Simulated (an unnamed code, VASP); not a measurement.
## BeS in two plane-wave programs

One calculation is typed for both programs; each brings its own data sets. How far apart do they land? The cell is taken from a series of runs on this material, whose earlier steps may have relaxed, scaled, displaced or heated it; both programs get it as it stands.

Program: the unnamed code. Level of theory: plane waves, with VASP 6.6.1 beside it; PBE. Results are calculated unless marked as measured.

**1. Starting point**

Symmetry: F-43m, No. 216, cubic system. The conventional cell has a = 4.877 Å, b = 4.877 Å, c = 4.877 Å, α = 90.00°, β = 90.00°, γ = 90.00°. Nearest to Be lie 4 S at 2.11 Å. Nearest to S lie 4 Be at 2.11 Å. Farther neighbours and most contacts between anions are not listed.

As a file:

```cif
data_structure
_symmetry_space_group_name_H-M 'F-43m'
_symmetry_Int_Tables_number 216
_cell_length_a 4.8771
_cell_length_b 4.8771
_cell_length_c 4.8771
_cell_angle_alpha 90.000
_cell_angle_beta 90.000
_cell_angle_gamma 90.000
_cell_volume 116.01
loop_
_atom_site_label
_atom_site_type_symbol
_atom_site_symmetry_multiplicity
_atom_site_Wyckoff_symbol
_atom_site_fract_x
_atom_site_fract_y
_atom_site_fract_z
_atom_site_occupancy
Be1 Be 4 a 0.00000 0.00000 0.00000 1
S1 S 4 d 0.25000 0.25000 0.75000 1
```

**2. The unnamed code: zone-centre phonons, PBE**

Unnamed-code runs on norm-conserving files, of PseudoDojo where its log says so.

Second derivatives magnify differences that forces hide, and they need a tight electronic threshold.

input.yaml reads:

```yaml
crystal:
  lattice:
    - [-2.4385468879, 0.0, 2.4385468879]
    - [0.0, 2.4385468879, 2.4385468879]
    - [-2.4385468879, 2.4385468879, 0.0]
  atoms:
    - { symbol: Be, position: [0.0, 0.0, 0.0] }
    - { symbol: S, position: [0.25, 0.25, 0.25] }
kpoints:
  mp_grid: { grid: [8, 8, 8] }
hamiltonian:
  xc: pbe
  pseudopotentials: { kind: nc, accuracy: standard }
scf:
  occupations: { method: fixed }
output:
  eigenvalues: true
phonons:
  method: dfpt
  dielectric: true
  rigid_motions: translations
  qmesh: [4, 4, 4]
  temperatures: { t_max: 1000, t_step: 50 }
  qpath:
    path:
      - [[0.0, 0.0, 0.0], [0.0, 0.5, 0.5], [0.0, 0.625, 0.375]]
      - [[-0.375, 0.375, 0.0], [0.0, 0.0, 0.0], [0.0, 0.5, 0.0], [-0.25, 0.5, 0.25], [0.0, 0.5, 0.5]]
    npoints: 12
```

Started as:

```console
$ dft run input.yaml --threads 4 --pin off --max-ram 8192MiB --backend cpu --events-out ev --progress --plain --runs-dir out
```

Numbers of over 12 decimals in the logs are rounded to 6 here.

What it wrote:

```text
Warning: phonons: the dynamical matrix that this run interpolates holds no multipole term above the dipole-dipole one, and a site of this crystal is no centre of inversion, so its interpolated transverse optical and acoustic branches and sound speeds can stay off near Gamma, and the density of states and the thermodynamics with them. What a run solves at a wave vector of phonons.qpoints, Gamma apart, where the deck admits one, is free of this, and under fd what a larger phonons.supercell samples
Engine: dft, aarch64-unknown-linux-gnu
Pseudopotentials: kind: nc
Pseudopotential: Be, nc, valence charge 4, recommended cutoff 1197.300995 eV (normal), Be.nc.paw (PseudoDojo's, or run here from an input of PseudoDojo's; its table is named by hamiltonian.pseudopotentials.accuracy)
Pseudopotential: S, nc, valence charge 6, recommended cutoff 770 eV (normal), S.nc.paw (PseudoDojo's, or run here from an input of PseudoDojo's; its table is named by hamiltonian.pseudopotentials.accuracy)
Functional definition: PBE
  parameter kappa = 0.804
  parameter beta = 0.066725
  exchange = pbe_x(kappa = kappa, mu = beta*pi^2/3)
  correlation = pbe_c(beta = beta)
Crystal: 2 atoms, lattice volume = 29.002 Å³
Basis set: ecut = 1197.300995 eV, 2733 PW (Γ), exchange–correlation on 80×80×80 points (8 copies of the dense FFT grid, shifted against one another)
Bands: 9, of which v1, the nominal top of the filled ones, is band 5 counted from 1 (4 counted from 0)
Symmetry: 24 space group operations
k-points: 95 of 512 (irreducible under 4 space group operations, time reversal used)
Non-local potential: Be, projectors of the file, l = 0: 2, l = 1: 2
Non-local potential: S, projectors of the file, l = 0: 2, l = 1: 2, l = 2: 2
Initial density: superposition of atomic densities (chi_scale 0.1, normalization cell, long waves kept (reshape's long-wave potential 0.00 eV rms))
Initial wavefunctions: pseudopotential atomic-orbital guess
Functional: x = pbe(κ = 0.804, μ = 0.219515), c = pbe(β = 0.066725)
SCF iter   1: F=—  HF=-681.472747 eV  |F-HF|=—  |Δ(HF+E_count)|=         —  Δρ=4.72e-2  dr2=6.12e-1  ethr=3.10e-3  ⟨swp⟩=5.0  Hψ=6220  notcnv=0  defer=119
preconditioner: auto → none  [insulator: Δε(μ)=3.270 eV  Ē_g=12.674 eV  n_scr=8 (ndim 8)  ℏωp=19.5 eV  f_vac=0.000  ε∞_Penn≈3.4]
SCF iter   2: F=—  HF=-681.307962 eV  |F-HF|=—  |Δ(HF+E_count)|=   1.65e-1  Δρ=1.99e-2  dr2=9.25e-2  ethr=3.10e-3  ⟨swp⟩=2.3  Hψ=1865  notcnv=0  defer=178
SCF iter   3: F=—  HF=-681.293399 eV  |F-HF|=—  |Δ(HF+E_count)|=   1.46e-2  Δρ=2.47e-3  dr2=6.81e-4  ethr=9.25e-4  ⟨swp⟩=3.3  Hψ=1481  notcnv=0  defer=174
SCF iter   4: F=—  HF=-681.293925 eV  |F-HF|=—  |Δ(HF+E_count)|=   5.26e-4  Δρ=3.91e-4  dr2=5.07e-5  ethr=6.81e-6  ⟨swp⟩=2.4  Hψ=1370  notcnv=0  defer=181
SCF iter   5: F=—  HF=-681.293928 eV  |F-HF|=—  |Δ(HF+E_count)|=   3.09e-6  Δρ=7.36e-5  dr2=1.24e-6  ethr=5.07e-7  ⟨swp⟩=2.0  Hψ=1188  notcnv=0  defer=178
SCF iter   6: F=—  HF=-681.293927 eV  |F-HF|=—  |Δ(HF+E_count)|=   1.14e-6  Δρ=1.28e-5  dr2=1.40e-8  ethr=1.24e-8  ⟨swp⟩=2.6  Hψ=1258  notcnv=0  defer=63
SCF iter   7: F=—  HF=-681.293927 eV  |F-HF|=—  |Δ(HF+E_count)|=   2.71e-8  Δρ=9.17e-7  dr2=2.98e-10  ethr=1.40e-10  ⟨swp⟩=2.1  Hψ=1222  notcnv=0  defer=67
SCF iter   8: F=-681.293927 eV  HF=-681.293927 eV  |F-HF|=1.14e-12  |Δ(HF+E_count)|=  1.13e-10  Δρ=1.18e-7  dr2=3.64e-12  ethr=1.00e-12  ⟨swp⟩=9.7  Hψ=6766  notcnv=0
SCF 1 converged in 8 iterations: F = -681.293927 eV  dr2 = 3.64e-12
DFPT response loops at Γ: preconditioner auto → none (the input reference at scf.mixing.eps_inf says where Resta's filter doesn't serve); β = 0.50; Broyden in place of MSR1
── the response to a field inside a basis, on 8×8×8 k-points: an SCF that follows is theirs, and a resumed run solves both again ──
Bands: 6, of which v1, the nominal top of the filled ones, is band 5 counted from 1 (4 counted from 0)
k-points: 60 of 512 (irreducible under 6 space group operations, time reversal used)
Initial density: handed on by an earlier stage of this run
Initial wavefunctions: pseudopotential atomic-orbital guess (no wavefunctions were taken with the density)
Eigensolver: Dense (60 Hₖ)
SCF iter   1: F=—  HF=-681.292944 eV  |F-HF|=—  |Δ(HF+E_count)|=         —  Δρ=6.36e-5  dr2=1.39e-7  ethr=1.00e-1
preconditioner: auto → none  [insulator: Δε(μ)=3.390 eV  Ē_g=10.433 eV  n_scr=8 (ndim 8)  ℏωp=19.5 eV  f_vac=0.000  ε∞_Penn≈4.5]
SCF iter   2: F=-681.292946 eV  HF=-681.292945 eV  |F-HF|=3.28e-7  |Δ(HF+E_count)|=   9.44e-7  Δρ=3.16e-5  dr2=2.65e-8  ethr=1.39e-9
SCF 1 converged in 2 iterations: F = -681.292946 eV  dr2 = 2.65e-8
DFPT response loops at Γ: mixed as the last ones told, above
NSCF: frozen V_eff on 29 k-points
NSCF: frozen V_eff on 576 k-points
DFPT response loops at q = (0, 0, 0.25) (fractional): mixed as the last ones told, above
NSCF: frozen V_eff on 300 k-points
DFPT response loops at q = (0, 0, -0.5) (fractional): preconditioner auto → Resta (q_TF=auto, 2.285 Å⁻¹)  ε∞=4.4 (no band partly filled); β = 1.00, the filter's whole step (`scf.mixing.beta` (0.50) is not read by the response loops at its default; to damp them type it under 1.00, their step now; it binds the ground state too); Broyden in place of MSR1
NSCF: frozen V_eff on 328 k-points
[...]
SCF converged after 8 iterations
Free energy (F): -681.293927 eV
Harris-Foulkes:  -681.293927 eV  (|F-HF|=1.14e-12)
Internal energy: -681.293927 eV  (E = F + TS)
E sigma→0 (E₀):  -681.293927 eV
Fermi energy:    5.341173 eV
--- Per-component energies (eV) ---
  E_band       = -185.338585
  E_kinetic    = 341.667144
  E_local      = -365.496562  (includes V_loc(G=0)·N_el)
  E_nonlocal   = -200.022841
  E_hartree    = 103.734636
  E_xc         = -152.393444
  E_vxc        = -168.955588  (∫ρ·V_xc dr)
  E_ewald      = -408.782861
  E_smearing   = -0.000000  (= −TS)
  E_closure    = -0.000000  (closes the sum)
  Σ components = -681.293927   (vs F -681.293927, Δ=0.00e0)
--- Band table (eV; the first three rows and the last of 95) ---
  k-point 0: bands = ["-93.6609", "-8.2368", "5.3412", "5.3412", "5.3412", "11.0116", "11.0116", "11.0116", "11.0887"]
  k-point 1: bands = ["-93.6609", "-8.0637", "4.1612", "5.1476", "5.1476", "10.9047", "11.3587", "11.3587", "12.3890"]
  k-point 2: bands = ["-93.6609", "-7.5879", "2.0951", "4.7599", "4.7599", "10.8451", "11.8933", "11.8933", "14.4821"]
  k-point 94: bands = ["-93.6609", "-6.1494", "0.4136", "2.7597", "2.7597", "8.4914", "10.2712", "17.9499", "17.9499"]
--- Phonons (Γ-DFPT): 2 representative perturbations + reference, on 95 of 512 k-points (Σ response iterations 6) ---
  k mesh reduced under 4 symmetry operations, with k and −k counted as one. Each operation leaves every solved perturbation unchanged. A smaller set is not considered because the run solves the response to a homogeneous field
  ASR residual: 5.613e-5 → 0.000e0 eV/Å²; symmetrization residual: 1.889e-6 eV/Å²
  ASR residual per site (eV/Å²): 5.61e-5 1.53e-5
  Γ frequencies (cm⁻¹): 0.00 0.00 0.00 560.15 560.15 560.15
  ε∞ (high-frequency dielectric tensor):
        5.245500    -0.000000     0.000000
       -0.000000     5.245500     0.000000
        0.000000     0.000000     5.245500
  ε⁰ (static dielectric tensor: ions relaxed, cell fixed):
        7.256253    -0.000000     0.000000
       -0.000000     7.256253     0.000000
        0.000000     0.000000     7.256253
  ε⁰ − ε∞ (ionic part):
        2.010753    -0.000000     0.000000
       -0.000000     2.010753     0.000000
        0.000000     0.000000     2.010753
  softest optical mode at Γ: 560.15 cm⁻¹; the repairs (sum rule, projections) moved no ω² at Γ by more than (1.43 cm⁻¹)²
  Born effective charges Z* (e; rows j = field, columns β = displacement):
    site 0:
         1.61735   -0.00000    0.00000
         0.00000    1.61735    0.00000
         0.00000    0.00000    1.61735
    site 1:
        -1.61735    0.00000   -0.00000
        -0.00000   -1.61735   -0.00000
        -0.00000   -0.00000   -1.61735
  Z* charge neutrality: 1.407e-3 e pre-enforcement
  solved inside a basis spanned on kpoints, on 8×8×8 k-points, its susceptibility summed on 12×12×12: ε∞ is read to err by 1.4e-2, Z* by 7.4e-3 e (field_mesh: kpoints solves on kpoints); Z* is corrected for what the basis lacks
  optical modes at Γ without the LO–TO term, one row a degenerate level:
      ω (cm⁻¹)  modes    IR ((D/Å)²/amu)
        560.15      3            25.7362
  optical modes at Γ + LO–TO along q̂ = [1.0000, 0.0000, 0.0000]:
      ω (cm⁻¹)  modes    IR ((D/Å)²/amu)
        560.15      2            17.1575
        658.81      1             8.5787
  optical modes at Γ + LO–TO along q̂ = [0.0000, 1.0000, 0.0000]:
      ω (cm⁻¹)  modes    IR ((D/Å)²/amu)
        560.15      2            17.1575
        658.81      1             8.5787
  optical modes at Γ + LO–TO along q̂ = [0.0000, 0.0000, 1.0000]:
      ω (cm⁻¹)  modes    IR ((D/Å)²/amu)
        560.15      2            17.1575
        658.81      1             8.5787
--- Phonons (arbitrary-q DFPT): 8 irreducible q on the 4×4×4 mesh ---
  q = [0.0000, 0.0000, 0.0000] (star 1, of the zone-centre solve; hermiticity 4.65e-7, symmetrization 2.58e-15): -0.00 0.00 0.00 560.15 560.15 560.15
  q = [0.0000, 0.0000, 0.2500] (star 8, 2 solved perturbations on 288 of 512 k-point pairs; hermiticity 5.51e-7, symmetrization 9.02e-14): 124.87 124.87 252.72 546.31 546.31 636.25
  q = [0.0000, 0.0000, -0.5000] (star 4, 2 solved perturbations on 150 of 512 k-point pairs; hermiticity 1.34e-6, symmetrization 5.62e-7): 165.25 165.25 367.99 539.64 539.64 605.31
  q = [0.0000, 0.2500, 0.2500] (star 6, 4 solved perturbations in 528 linear systems a pass and spin channel, the states on 164 of 512 k-point pairs; hermiticity 5.58e-7, symmetrization 8.36e-14): 173.17 173.17 256.07 527.01 527.01 655.04
  q = [0.0000, 0.2500, -0.5000] (star 24, 4 solved perturbations in 1600 linear systems a pass and spin channel, the states on 512 of 512 k-point pairs; hermiticity 6.65e-8, symmetrization 1.12e-8): 207.95 259.16 336.87 517.29 523.60 605.38
  q = [0.0000, 0.2500, -0.2500] (star 12, 4 solved perturbations in 904 linear systems a pass and spin channel, the states on 288 of 512 k-point pairs; hermiticity 2.00e-7, symmetrization 3.95e-14): 182.24 254.06 309.69 530.07 535.82 592.65
  q = [0.0000, -0.5000, -0.5000] (star 3, 4 solved perturbations in 308 linear systems a pass and spin channel, the states on 95 of 512 k-point pairs; hermiticity 1.73e-7, symmetrization 3.35e-10): 233.78 233.78 368.73 502.47 502.47 651.26
  q = [0.2500, -0.5000, -0.2500] (star 6, 4 solved perturbations in 502 linear systems a pass and spin channel, the states on 164 of 512 k-point pairs; hermiticity 1.85e-7, symmetrization 2.54e-8): 272.11 281.74 328.46 510.43 533.59 569.23
  sum rule: each row above includes the acoustic sum rule's correction from the zone centre's row sums; it moved no ω² by more than (1.30 cm⁻¹)²
  mesh force constants: q→R imaginary residual 1.18e-18; ASR residual 5.613e-5 → 0.000e0 eV/Å²; symmetrization residual 5.329e-15 eV/Å²
  interpolated dispersion: 75 rows × 6 modes
  density of states and harmonic sums: on the 24×24×24 q-mesh, interpolated from the force constants of a 4×4×4 supercell (with the dipole–dipole term)
  largest difference from the sums on the solved wave vectors: F 8.85e-3 eV, S 1.29e-5 and C_V 3.99e-6 eV/K
  zero-point energy: 0.148534 eV/cell   skipped modes (ω ≤ 0): 3   left out of the sums: 3.62e-5 of the cell's modes: C_V's classical limit lies that fraction below 3 k_B per atom; for a crystal, a wire or a layer, F and S can be off by more, and a phonons.interpolated_qmesh denser along its periods is the remedy for the sampling
```

Wall time 96 s (4 threads of Arm Neoverse V2, shared host); peak memory 1.4 GiB.

(Part 1 of 2 ends here.)

[Lines on the potential files, build, host, timing and source positions are cut from VASP's logs without a mark.]

[Logs are printed without paths, hosts, clocks, repeated set-up lines and the standing remarks that a program may print on its own settings, such as how far it seeks lower states.]

[Hosts, paths, dates, database ids (printed as entryN), source tags and the programs' standing remarks are cut or masked in the printed files.]

[VASP runs that did not converge can be left out without a line of their own.]
